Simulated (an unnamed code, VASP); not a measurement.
# Cross-check of SnSb between VASP and the unnamed code, part 2 of 2

Aim: how closely do two programs agree when they are given the same cell, functional and k mesh? The cell is taken from a series of runs on this material, whose earlier steps may have relaxed, scaled, displaced or heated it; both programs get it as it stands.

VASP 6.6.1 and the unnamed code.

So far: The structure; VASP: relaxation of cell and atoms, BLYP with D3(BJ).

### Step 3. The unnamed code: relaxation of cell and atoms, BLYP with D3(BJ)

Level of this step: the unnamed code beside VASP: Kohn-Sham DFT, plane waves, BLYP with D3(BJ) (unnamed code).

The unnamed code runs on its default PAW (the set named soft_2) files.

The same cell, functional (in two slightly different forms), mesh and smearing now go to the unnamed code, which takes its cutoff from its data sets.

Input file input.yaml:

```yaml
crystal:
  lattice:
    - [0.0, 3.065, 3.065]
    - [3.065, 0.0, 3.065]
    - [3.065, 3.065, 0.0]
  atoms:
    - { symbol: Sn, position: [0.0, 0.0, 0.0] }
    - { symbol: Sb, position: [0.5, 0.5, 0.5] }
kpoints:
  mp_grid: { grid: [10, 10, 10] }
hamiltonian:
  xc: blyp
  dispersion: d3bj
scf:
  occupations: { method: gaussian, width: 0.1 }
output:
  forces: true
  stress: true
  eigenvalues: true
relax:
  adjacent_minimum: "off"
  f_tol: 0.005
  max_steps: 60
  cell: { stress_tol: 0.03 }
```

Run with:

```console
$ dft run input.yaml --threads 4 --pin off --max-ram 8192MiB --backend cpu --events-out ev --progress --plain --runs-dir out
```

Numbers of over 12 decimals in the logs are rounded to 6 here.

The log of the run:

```text
Engine: dft, aarch64-unknown-linux-gnu
Pseudopotentials: kind: paw
Pseudopotential: Sn, paw, valence charge 14, recommended cutoff 420 eV (normal), Sn.paw
Pseudopotential: Sb, paw, valence charge 15, recommended cutoff 420 eV (normal), Sb.paw
Functional definition: BLYP
  parameter beta = 0.0042
  parameter a = 0.04918
  parameter b = 0.132
  parameter c = 0.2533
  parameter d = 0.349
  exchange = b88_x(beta = beta)
  correlation = lyp_c(a = a, b = b, c = c, d = d)
Crystal: 2 atoms, lattice volume = 57.587 Å³
Basis set: ecut = 420 eV, 1139 PW (Γ), exchange–correlation on 60×60×60 points (8 copies of the dense FFT grid, shifted against one another)
Bands: 19, of which v1, the nominal top of the filled ones, is band 15 counted from 1 (14 counted from 0)
Symmetry: 48 space group operations
Space group: Fm-3m (ITA 225), of the structure as read, at distance tolerance 3.9e-5 Å
k-points: 47 of 1000
Non-local potential: Sn, projectors of the file, l = 0: 2, l = 1: 2, l = 2: 2, l = 3: 2
Non-local potential: Sb, projectors of the file, l = 0: 2, l = 1: 2, l = 2: 2, l = 3: 2
PAW form: soft (Blöchl's): semilocal exchange-correlation on the pseudo side does not see the compensation charge
PAW frozen core: Sn, regenerated for the run's functional, and the local potential with it (the file was generated under x = pbe(κ = 0.804, μ = 0.219515), c = pbe(β = 0.066725))
PAW frozen core: Sb, regenerated for the run's functional, and the local potential with it (the file was generated under x = pbe(κ = 0.804, μ = 0.219515), c = pbe(β = 0.066725))
PAW one-centre angular grid: Sn, 590 points (default); XC on 64 Gauss nodes
PAW one-centre angular grid: Sb, 590 points (default); XC on 64 Gauss nodes
Initial density: superposition of atomic densities (neutral atoms: chi_scale 0, normalization atom), corrected by the library's trained network
Initial wavefunctions: pseudopotential atomic-orbital guess
Functional: x = b88, c = lyp
SCF iter   1: F=—  HF=-12543.649626 eV  |F-HF|=—  |Δ(HF+E_count)|=         —  Δρ=5.92e-3  dr2=1.89e-2  ethr=1.77e-3  ⟨swp⟩=6.0  Hψ=4515  notcnv=0
preconditioner: auto → Kerker (q_TF=auto, 2.434 Å⁻¹)  [metal: Δε(μ)=0.088 eV  Ē_g=8.961 eV  σ=0.100 eV  W_gap=0.44  n_scr=14 (ndim 8)  ℏωp=14.7 eV  f_vac=0.000  D(μ)=1.51/eV (n_scr^D=14)]
SCF iter   2: F=—  HF=-12543.645009 eV  |F-HF|=—  |Δ(HF+E_count)|=   4.62e-3  Δρ=3.90e-3  dr2=8.66e-3  ethr=6.52e-5  ⟨swp⟩=1.2  Hψ=1284  notcnv=0
SCF iter   3: F=—  HF=-12543.642903 eV  |F-HF|=—  |Δ(HF+E_count)|=   2.11e-3  Δρ=1.28e-3  dr2=9.29e-4  ethr=2.99e-5  ⟨swp⟩=2.0  Hψ=1561  notcnv=0
SCF iter   4: F=—  HF=-12543.642649 eV  |F-HF|=—  |Δ(HF+E_count)|=   2.54e-4  Δρ=6.02e-4  dr2=2.65e-4  ethr=3.20e-6  ⟨swp⟩=2.1  Hψ=1343  notcnv=0
SCF iter   5: F=—  HF=-12543.642659 eV  |F-HF|=—  |Δ(HF+E_count)|=   9.87e-6  Δρ=1.51e-4  dr2=1.09e-5  ethr=9.14e-7  ⟨swp⟩=2.0  Hψ=1562  notcnv=0
SCF iter   6: F=—  HF=-12543.642664 eV  |F-HF|=—  |Δ(HF+E_count)|=   5.05e-6  Δρ=4.42e-5  dr2=1.02e-6  ethr=3.75e-8  ⟨swp⟩=2.0  Hψ=1555  notcnv=0
SCF iter   7: F=-12543.642665 eV  HF=-12543.642665 eV  |F-HF|=1.30e-8  |Δ(HF+E_count)|=   1.09e-6  Δρ=8.37e-6  dr2=2.55e-8  ethr=3.45e-10  ⟨swp⟩=4.8  Hψ=4678  notcnv=0
SCF 1 converged in 7 iterations: F = -12543.642665 eV  dr2 = 2.55e-8
  greatest PAW one-centre occupation: 0.997 electrons in one spin orbital (limit 2), on the Sb atom at site 1 (counted from 0), in its partial waves of l = 2
relax step   1: F+E_penalty+E_count = -12543.64266500 eV  Δ(F+E_penalty+E_count) = +0.000e0 eV  max|allowed force component| = 3.865e-29 eV/Å  Δτ_max = 0.0000 Å  P = +0.029 GPa  Ω = 57.587 Å³  (7 SCF iters, dr2 threshold 1.00e-7 eV, accepted)
Initial density: handed on by an earlier stage of this run
Initial wavefunctions: pseudopotential atomic-orbital guess (no wavefunctions were taken with the density)
iter 1 solved again at ethr=3.85e-7 eV; its pass at ethr=3.10e-3 eV (dr2=1.12e-4 eV) is discarded
SCF iter   1: F=—  HF=-12543.642666 eV  |F-HF|=—  |Δ(HF+E_count)|=         —  Δρ=7.58e-6  dr2=2.25e-8  ethr=3.85e-7  ⟨swp⟩=2.9  Hψ=6671  notcnv=0
eigensolver tolerance schedule: the retry pair's looser diagonalisation over-reported the residual by 4948.30 of it (diagonalisation noise at 1.59 of the residual, at the tolerance the schedule requests for it); recorded, not acted on — ethr = c·dr2/N_el stays at c = 1.0e-1
preconditioner: auto → Kerker (q_TF=auto, 2.434 Å⁻¹)  [metal: Δε(μ)=0.098 eV  Ē_g=8.949 eV  σ=0.100 eV  W_gap=0.50  n_scr=14 (ndim 8)  ℏωp=14.7 eV  f_vac=0.005  D(μ)=1.49/eV (n_scr^D=14)]
SCF iter   2: F=—  HF=-12543.642665 eV  |F-HF|=—  |Δ(HF+E_count)|=   7.64e-7  Δρ=4.84e-6  dr2=9.56e-9  ethr=7.77e-11  ⟨swp⟩=3.2  Hψ=1836  notcnv=0
SCF iter   3: F=—  HF=-12543.642665 eV  |F-HF|=—  |Δ(HF+E_count)|=   1.48e-8  Δρ=1.75e-6  dr2=1.39e-9  ethr=3.30e-11  ⟨swp⟩=2.0  Hψ=1577  notcnv=0
SCF iter   4: F=—  HF=-12543.642665 eV  |F-HF|=—  |Δ(HF+E_count)|=  4.84e-10  Δρ=7.88e-7  dr2=3.83e-10  ethr=4.80e-12  ⟨swp⟩=2.0  Hψ=1311  notcnv=0
SCF iter   5: F=—  HF=-12543.642665 eV  |F-HF|=—  |Δ(HF+E_count)|=  9.53e-10  Δρ=2.17e-7  dr2=3.83e-11  ethr=1.32e-12  ⟨swp⟩=2.0  Hψ=1104  notcnv=0
SCF iter   6: F=-12543.642665 eV  HF=-12543.642665 eV  |F-HF|=3.64e-12  |Δ(HF+E_count)|=  5.82e-11  Δρ=5.87e-8  dr2=3.18e-12  ethr=1.00e-12  ⟨swp⟩=4.9  Hψ=3795  notcnv=0
SCF 2 converged in 6 iterations: F = -12543.642665 eV  dr2 = 3.18e-12
relax step   2: F+E_penalty+E_count = -12543.64266501 eV  Δ(F+E_penalty+E_count) = -1.320e-8 eV  max|allowed force component| = 2.222e-29 eV/Å  Δτ_max = 0.0000 Å  P = +0.029 GPa  Ω = 57.587 Å³  stress off target by 2.88e-2 GPa  SCF on the basis re-selected at this cell (its energy is not comparable with the rows above)  (6 SCF iters)
basis re-selected at this cell: Δ(F+E_penalty+E_count) = -1.320e-8 eV, ΔP = -0.000 GPa vs the last step (what re-selecting the basis moved, of the pressure what is left beyond the Pulay correction that the steps carried, after the strain that the cell walked since its last selection, with what the two solves' SCF thresholds leave and, on support functions, any second-order correction that the steps lacked; it is no m [...]
SCF converged after 6 iterations
Free energy (F): -12543.642665 eV
Harris-Foulkes:  -12543.642665 eV  (|F-HF|=3.64e-12)
Internal energy: -12543.635209 eV  (E = F + TS)
E sigma→0 (E₀):  -12543.638937 eV
Entropy (-TS):   -0.007456 eV (-3.728 meV/atom)
Fermi energy:    10.482567 eV
--- Per-component energies (eV) ---
  E_band       = -240.295816
  E_kinetic    = 396.663401
  E_local      = -2457.171742  (includes V_loc(G=0)·N_el)
  E_nonlocal   = 326.178636
  E_hartree    = 1262.930879
  E_xc         = -517.478049
  E_vxc        = -188.834357  (∫ρ·V_xc dr)
  E_paw        = -8747.861508  (= ΣΔE_a)
  E_vpaw       = -842.993457  (= ΣTr[D̂ρ^β])
  E_aug_tail   = -0.000002  (compensation charges beyond the density's cutoff)
  E_ewald      = -2804.659524
  E_disp       = -2.039707  (pairwise vdW)
  E_core_change = -0.197594  (= ΣΔE_core)
  E_smearing   = -0.007456  (= −TS)
  E_closure    = -0.000000  (closes the sum)
  Σ components = -12543.642665   (vs F -12543.642665, Δ=0.00e0)
--- Forces (eV/Å), atoms counted from 1 ---
  atom   1  Sn    -0.00000000     0.00000000    -0.00000000
  atom   2  Sb     0.00000000    -0.00000000    -0.00000000
  max |Σ_I F_I| component: 3.97e-29 eV/Å
--- Stress (GPa, compression-positive) ---
        0.028769       0.000000       0.000000
       -0.000000       0.028769      -0.000000
       -0.000000       0.000000       0.028769
  P = ⅓ Tr σ = 0.0288 GPa (0.288 kbar)
--- Band table (eV; the first three rows and the last of 47) ---
  k-point 0: bands = [... 11 lower, 7.8641, 9.6853, 9.6853, 9.6853, 15.0229, 15.0229, 15.0229, 16.2322]
  k-point 1: bands = [... 11 lower, 7.0723, 9.7055, 9.7055, 10.2542, 14.4985, 14.4985, 14.6438, 16.1238]
  k-point 2: bands = [... 11 lower, 5.7110, 9.7805, 9.7805, 10.9515, 13.5136, 13.5136, 13.8815, 16.3637]
  k-point 46: bands = [... 11 lower, 3.5589, 6.0770, 6.7010, 10.6059, 13.1644, 15.5529, 17.5226, 17.8745]
--- Relaxed structure (1 steps of the walk, 1 accepted, 1 SCFs on fresh bases) ---
  F+E_penalty+E_count = -12543.64266501 eV   max|allowed force component| = 2.222e-29 eV/Å   (the final SCF, on the basis selected at the relaxed cell)
  cell:  # Å, volume = 57.5866 Å³
    - [0.0, 3.065, 3.065]
    - [3.065, 0.0, 3.065]
    - [3.065, 3.065, 0.0]
  atoms:
    - { symbol: Sn, position: [0.0, 0.0, 0.0] }
    - { symbol: Sb, position: [0.5, 0.5, 0.5] }
```

Wall time 2.3 s (4 threads of Arm Neoverse V2, shared host); peak memory 0.39 GiB.

In the SCF lines HF is the Harris–Foulkes energy and dr2 the Hartree energy of the density residual, in eV; the loop may stop once dr2 is under the threshold and the program's other checks hold. Hψ counts applications of the Hamiltonian.

### Step 4. Comparison

Known differences besides the potentials themselves: the data sets hold 29 valence electrons in the unnamed code (on its default PAW (the set named soft_2) files) and 19 in VASP; the cutoff is 420 eV in the unnamed code and 500 eV in VASP; the unnamed code makes its cores anew for this functional, VASP keeps those of its PBE data sets; VASP's log shows a relativistic correction to its local exchange, the unnamed code's none; the unnamed code adds a Pulay correction to the stress that steers its cell, VASP none. Total energies have different zeros and are not compared.

Compared:

```csv
quantity,unnamed code,VASP,difference
volume (Å³),57.59,57.79,-0.36 %
"edge a after relaxation, in the typed setting (Å)",4.335,4.340,-0.12 %
```

### Step 5. Summary of results

```json
{"difference in volume (relaxation of cell and atoms, BLYP with D3(BJ))": "-0.36 %"}
```

**Reading.** The difference in volume is -0.36 % (relaxation of cell and atoms, BLYP with D3(BJ)), within the 1.2 % picked in this series as the mark of a large difference, as far as the stopping tolerances let one tell. The data sets hold unlike numbers of valence electrons (29 in the unnamed code and 19 in VASP), so part of the differences may come from the potentials. 3 further pairs of this series are not shown here. How closely two codes agree says nothing of how well the functional describes the real material.

[Lines on the potential files, build, host, timing and source positions are cut from VASP's logs without a mark.]

[Logs are printed without paths, hosts, clocks, repeated set-up lines and the standing remarks that a program may print on its own settings, such as how far it seeks lower states.]

[Hosts, paths, dates, database ids (printed as entryN), source tags and the programs' standing remarks are cut or masked in the printed files.]

[VASP runs that did not converge can be left out without a line of their own.]
